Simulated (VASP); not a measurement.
## BN (Qingsongite): electronic free energy of the static lattice less the lowest against volume, fitted and tested on a withheld row

System: BN (Qingsongite), 1 B and 1 N in the cell, space group F-43m. From the study “A VASP study of BN (Qingsongite) (SCAN): structure first, properties next”.

Method: SCAN; plane waves and PAW (B, N) (VASP 6.6.1). Settings shared by all rows: PAW datasets (B, N), PAW release PBE 64, 11×11×11 k-mesh, ENCUT 520 eV, ISMEAR 0, SIGMA 0.05 eV. The other levels ran on the cell relaxed with SCAN, and without spin-orbit coupling unless named. Semilocal functionals usually underestimate gaps. No search among competing phases was made, and a listed structure need not be the one stable at ambient conditions. All values are for a static lattice at zero temperature.

Each row is one run; the cell is scaled evenly and the fractional positions agree within 0.0002.

Results; the value marked ? is withheld:

```csv
volume (Å³/atom),electronic free energy of the static lattice less the lowest (meV/atom)
5.5111,?
5.6283,13.03
5.7456,3.33
5.8628,0.00
5.9801,2.42
6.0973,10.14
6.2146,22.70
```

Fit the rows given and predict the electronic free energy of the static lattice less the lowest at volume = 5.5111 Å³/atom.

**Law.** Energy against volume follows the Birch–Murnaghan form, which is a polynomial in the Eulerian strain: third order, a cubic in t = (V/5.8628)^(−2/3) − 1. In symbols, E = c0 + c1 t + c2 t² + c3 t³, with electronic free energy of the static lattice less the lowest in meV/atom.

**Fit.** Least squares on 6 rows gives c0 = -0.011048, c1 = 27.9352, c2 = 16226.9 and c3 = -3864.11.

```
volume (Å³/atom)          t  computed     fit  computed − fit
          5.6283   0.027587     13.03  13.028           0.002
          5.7456   0.013553      3.33   3.339          -0.009
          5.8628          0      0.00  -0.011           0.011
          5.9801   -0.01312      2.42   2.424          -0.004
          6.0973  -0.025807     10.14  10.142          -0.002
          6.2146  -0.038104     22.70  22.699           0.001
```

The slope vanishes at t = -8.61e-4, so the minimum lies at V = 5.8628 × (1 + t)^(−3/2) = 5.87 Å³/atom. There B = V d²E/dV² = (4/9)(1 + t)² (d²E/dt²) / V = 393 GPa.

**Prediction.** At volume = 5.5111 Å³/atom, t = 0.042104, so the law predicts 29.643 meV/atom. The computed value is 29.71 meV/atom, 0.067 above the prediction. The row lies beyond the fitted rows, so this is an extrapolation. The miss is 11 times the rms residual of the fit, 0.006.

Measured cost of this study's runs, whether or not they are used above (VASP, SCF, SCAN, BN, 2 atoms, k-mesh 11×11×11, cutoff 520 eV): 7 runs, 7.4 to 8.8 s each, on 2 MPI ranks of Intel Xeon 6975P-C (Granite Rapids), shared host.

[Lines on the potential files, build, host, timing and source positions are cut from VASP's logs without a mark.]

[Logs are printed without paths, hosts, clocks, repeated set-up lines and the standing remarks that a program may print on its own settings, such as how far it seeks lower states.]

[Hosts, paths, dates, database ids (printed as entryN), source tags and the programs' standing remarks are cut or masked in the printed files.]

[A measured line is paired with the nearest computed mode of its activity, which favours agreement.]

[In band tables of VASP the shares of atoms and orbitals are scaled to a sum of 1 inside the atoms' spheres.]
